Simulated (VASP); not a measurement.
# BiPt (P6_3/mmc) in VASP: single point with r2SCAN

Aim: the single point of BiPt with r2SCAN.

Everything below comes from runs of VASP 6.6.1. Logs are shortened: lines on timing, memory, paths and dates and some standing lists are left out, and cuts for length are marked.

## (1) The cell of the first run

Symmetry: P6_3/mmc, No. 194, hexagonal system. Conventional cell: a = 4.346 Å, b = 4.346 Å, c = 5.529 Å, α = 90.00°, β = 90.00°, γ = 120.00°. Within 3.6 Å of Pt (site symmetry -3m) lie 2 Pt at 2.76 Å and 6 Bi at 2.86 Å. Within 3.8 Å of Bi (site symmetry -6m2) lie 6 Pt at 2.86 Å and 6 Bi at 3.73 Å.

## (2) Single point, r2SCAN

Contents of POSCAR:

```
BiPt
1.0
    4.3457411200      0.0000000000      0.0000000000
   -2.1728705600      3.7635225900      0.0000000000
    0.0000000000      0.0000000000      5.5291121000
Pt Bi
2 2
Direct
    0.0000000000      0.0000000000      0.0000000000
    0.0000000000      0.0000000000      0.5000000000
    0.3333300000      0.6666700000      0.2500000000
    0.6666600000      0.3333300000      0.7500000000
```

Contents of INCAR.step1:

```
ALGO = Normal
EDIFF = 1E-4
ENCUT = 520
GGA = PE
ISMEAR = -1
LASPH = T
LCHARG = F
LREAL = F
LWAVE = T
NBANDS = 33
NELM = 100
PREC = Accurate
SIGMA = 0.1
```

Contents of INCAR.step2:

```
ALGO = Normal
EDIFF = 1E-6
ENCUT = 520
ISIF = 2
ISMEAR = -1
ISTART = 1
LASPH = T
LCHARG = F
LMIXTAU = T
LREAL = F
LWAVE = F
METAGGA = R2SCAN
NBANDS = 33
NELM = 100
PREC = Accurate
SIGMA = 0.1
```

Contents of KPOINTS:

```
k-points
0
Gamma
  9 9 6
```

Potentials or basis: VASP PAW PBE potentials, release 64 (Pt, Bi_d).

On the command line:

```bash
$ cat potpaw_PBE.64/Pt/POTCAR potpaw_PBE.64/Bi_d/POTCAR > POTCAR
$ cp INCAR.step1 INCAR
$ mpirun -np 1 vasp_std > vasp.out
$ cp INCAR.step2 INCAR
$ mpirun -np 1 vasp_std > vasp.out
```

OUTCAR:

```text
EDIFF = 1E-6
   ENCUT = 520
   ISIF = 2
   ISMEAR = -1
   ISTART = 1
   LASPH = T
   LREAL = F
   METAGGA = R2SCAN
   NELM = 100
   PREC = Accurate

 ion  position               nearest neighbor table
   1  0.000  0.000  0.000-   2 2.76   2 2.76   3 2.86   4 2.86   4 2.86   3 2.86   4 2.86   3 2.86

   2  0.000  0.000  0.500-   1 2.76   1 2.76   3 2.86   4 2.86   4 2.86   3 2.86   4 2.86   3 2.86

   3  0.333  0.667  0.250-   1 2.86   2 2.86   1 2.86   2 2.86   1 2.86   2 2.86   4 3.73   4 3.73
                             4 3.73   4 3.73   4 3.73   4 3.73
   4  0.667  0.333  0.750-   1 2.86   2 2.86   1 2.86   2 2.86   1 2.86   2 2.86   3 3.73   3 3.73
                             3 3.73   3 3.73   3 3.73   3 3.73

  LATTYP: Found a hexagonal cell.
 ALAT       =     4.3457411200
 C/A-ratio  =     1.2723059076

  Lattice vectors:

 A1 = (   4.3457411200,   0.0000000000,   0.0000000000)
 A2 = (  -2.1728705600,   3.7635225900,   0.0000000000)
 A3 = (   0.0000000000,   0.0000000000,   5.5291121000)

Analysis of symmetry for initial positions (statically):
=====================================================================
 Subroutine PRICEL returns:
 Original cell was already a primitive cell.

 Routine SETGRP: Setting up the symmetry group for a
 hexagonal supercell.

 Subroutine GETGRP returns: Found  4 space group operations
 (whereof  2 operations were pure point group operations)
 out of a pool of 24 trial point group operations.

The static configuration has the point symmetry C_2 .
 The point group associated with its full space group is C_2v.

Analysis of symmetry for dynamics (positions and initial velocities):
=====================================================================
 Subroutine PRICEL returns:
 Original cell was already a primitive cell.

 Routine SETGRP: Setting up the symmetry group for a
 hexagonal supercell.

 Subroutine GETGRP returns: Found  4 space group operations
 (whereof  2 operations were pure point group operations)
 out of a pool of 24 trial point group operations.

The dynamic configuration has the point symmetry C_2 .
 The point group associated with its full space group is C_2v.

 Subroutine INISYM returns: Found  4 space group operations
 (whereof  2 operations are pure point group operations),
 and found     1 'primitive' translations

[... 94 lines left out ...]
   LSORBIT =      F    spin-orbit coupling
   LASPH  =      T    aspherical Exc in radial PAW
   ENCUT  =  520.0 eV  38.22 Ry    6.18 a.u.   8.08  8.08 10.28*2*pi/ulx,y,z
   NELM   =    100;   NELMIN=  2; NELMDL=  0     # of ELM steps
   EDIFF  = 0.1E-05   stopping-criterion for ELM
   LREAL  =      F    real-space projection
   EDIFFG = 0.1E-04   stopping-criterion for IOM
   NSW    =      0    number of steps for IOM
   IBRION =     -1    ionic relax: 0-MD 1-quasi-New 2-CG
   NFREE  =      0    steps in history (QN), initial steepest desc. (CG)
   ISIF   =      2    stress and relaxation
   ISYM   =      2    0-nonsym 1-usesym 2-fastsym
   POTIM  = 0.5000    time-step for ionic-motion
   TEBEG  =    0.0;   TEEND  =   0.0 temperature during run
   PSTRESS=    0.0 pullay stress
   NELECT =      50.0000    total number of electrons
   NUPDOWN=      -1.0000    fix difference up-down
   EMIN   =  10.00;   EMAX   =-10.00  energy-range for DOS
   EFERMI =   0.00;   METHOD = LEGACY
   ISMEAR =    -1;   SIGMA  =   0.10  broadening in eV -4-tet -1-fermi 0-gaus
   EFERMI_NEDOS =   21; number of points for ismear=-14 and -15
   IALGO  =     38    algorithm
   IMIX   =      4    mixing-type and parameters
     AMIX     =   0.40;   BMIX     =  1.00
     AMIX_MAG =   1.60;   BMIX_MAG =  1.00
  volume/ion in A,a.u.               =      22.61       152.56
  Fermi-wavevector in a.u.,A,eV,Ry     =   1.343673  2.539174 24.564734  1.805457
  Thomas-Fermi vector in A             =   2.471728
   LORBIT       =      0    0 simple, 1 ext, 2 COOP (PROOUT), +10 PAW based schemes
   METAGGA = R2SCAN    functional components
   LHFCALC =     F    Hartree Fock is set to
   AEXX    =    0.0000 exact exchange contribution
   IVDW    =     0    specifies the selected vdW correction
   LEPSILON=     F    determine dielectric tensor
   LRPA    =     F    only Hartree local field effects (RPA)
 non-spin polarized calculation
  energy-cutoff  :      520.00
  volume of cell :       90.43
 maximum number of plane-waves:      2454
   NGX = 17   NGY = 17   NGZ = 21

 number of electron      50.0000005 magnetization

 Free energy of the ion-electron system (eV)
  ---------------------------------------------------
  ext. energy  EPLUGINS =         0.00000000
  ---------------------------------------------------
  free energy    TOTEN  =      -221.12157538 eV

  energy without entropy =     -221.05764282  energy(sigma->0) =     -221.08960910

 E-fermi :   9.0820     XC(G=0): -12.2562

 val. band max:        9.0613003902   @ k =  -0.1111   0.3333   0.1667
 cond. band min:       9.1004190848   @ k =   0.2222   0.0000   0.1667
 fundamental gap:      0.0391186946
 Fermi energy:         9.0820246372

 k-point     1 :       0.0000    0.0000    0.0000
  band No.  band energies     occupation
      1     -14.6616      2.00000
      2     -14.6616      2.00000
      3     -14.6157      2.00000
      4     -14.6157      2.00000
      5     -14.6132      2.00000
      6     -14.6060      2.00000
[... 853 lines left out ...]
     32      17.2033      0.00000
     33      18.8329      0.00000

 [... further k-points ...]

------------------------ aborting loop because EDIFF is reached ----------------------------------------

  FORCE on cell =-STRESS in cart. coord.  units (eV):
  Direction    XX          YY          ZZ          XY          YZ          ZX
  --------------------------------------------------------------------------------------
  -------------------------------------------------------------------------------------
  Total        1.4368153      1.4365334      1.2416271      0.0000000      0.0000000      0.0000000
  in kB       25.4564444     25.4514507     21.9982430      0.0000000      0.0000000      0.0000000
  external PRESSURE =      24.3020460 kB  Pullay stress =       0.0000000 kB

 VOLUME and BASIS-vectors are now :
 -----------------------------------------------------------------------------
  energy-cutoff  :      520.00
  volume of cell :       90.43
      direct lattice vectors                 reciprocal lattice vectors
     4.345741120  0.000000000  0.000000000     0.230110348  0.132854258  0.000000000
    -2.172870560  3.763522590  0.000000000     0.000000000  0.265708515  0.000000000
     0.000000000  0.000000000  5.529112100     0.000000000  0.000000000  0.180860866

 POSITION                                       TOTAL-FORCE (eV/Angst)
 -----------------------------------------------------------------------------------
      0.00000      0.00000      0.00000        -0.000126      0.000000      0.000000
      0.00000      0.00000      2.76456        -0.000126      0.000000      0.000000
     -0.00002      2.50903      1.38228         0.000126     -0.000090      0.000000
      2.17285      1.25449      4.14683         0.000126      0.000090     -0.000000
 -----------------------------------------------------------------------------------
    total drift:                                0.000001     -0.000000     -0.000000

  FREE ENERGIE OF THE ION-ELECTRON SYSTEM (eV)
  ---------------------------------------------------
  free  energy   TOTEN  =      -221.1215753764 eV

  energy  without entropy=     -221.0576428203  energy(sigma->0) =     -221.08960910
```

Run time: 11 min. Hardware: 1 thread of Intel Xeon 8481C, shared host; peak memory 0.39 GiB.

Results:

```
Free energy            : -221.1216 eV
Pressure               : 2.4 GPa
Band gap on the k mesh : zero (bands 25 and 26 overlap by 4.13 eV)
```

Caveat: the PAW data sets were made with another functional, which shifts forces and pressure a little; spin-orbit coupling is left out, which moves the levels of the heavy elements.

The gap in the log of VASP goes by the Fermi energy; the results here count the filled bands.